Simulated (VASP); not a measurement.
Data:

```yaml
crystal:
  lattice:
    - [0.00000, 3.37290, 3.37290]
    - [3.37290, 0.00000, 3.37290]
    - [3.37290, 3.37290, 0.00000]
  atoms:
    - { symbol: Mg, position: [0.25000, 0.25000, 0.25000] }
    - { symbol: Mg, position: [0.75000, 0.75000, 0.75000] }
    - { symbol: Sn, position: [0.00000, 0.00000, 0.00000] }
```

All values below come from r2SCAN meta-GGA with spin-orbit coupling, VASP's PBE PAW potentials (set 64) (plane waves; VASP). Settings: 400 eV cut-off, 5×5×5 Γ-centred mesh, Gaussian smearing of 0.050 eV, potentials Mg Sn_d.

Give the energies of bands 13 to 25 at the high-symmetry points, in eV from the valence-band maximum.

| band | Γ | X | U | L | W |
|---|---|---|---|---|---|
| 13 | -0.48 | -4.90 | -4.48 | -5.15 | -4.12 |
| 14 | -0.48 | -4.90 | -4.48 | -5.15 | -4.12 |
| 15 | 0.00 | -2.47 | -3.82 | -1.17 | -3.99 |
| 16 | 0.00 | -2.47 | -3.82 | -1.17 | -3.99 |
| 17 | 0.00 | -2.29 | -2.03 | -0.91 | -2.96 |
| 18 | 0.00 | -2.29 | -2.03 | -0.91 | -2.96 |
| 19 | 1.89 | 0.02 | 0.52 | 0.99 | 2.79 |
| 20 | 1.89 | 0.02 | 0.52 | 0.99 | 2.79 |
| 21 | 2.24 | 0.25 | 2.81 | 2.32 | 3.21 |
| 22 | 2.24 | 0.25 | 2.81 | 2.32 | 3.21 |
| 23 | 2.24 | 7.62 | 5.59 | 2.34 | 3.24 |
| 24 | 2.24 | 7.63 | 5.59 | 2.34 | 3.24 |
| 25 | 2.25 | 7.80 | 5.83 | 4.38 | 3.56 |

The gap is indirect, 0.02 eV, from the valence maximum at Γ to the conduction minimum at X.

Measured: gap 0.36 eV (computed value off by -0.34 eV), as given by Byungki Ryu et al., Journal of the Korean Physical Society (2019), arXiv:1905.06140.

The compound is Mg2Sn in the antifluorite structure. It was relaxed first.
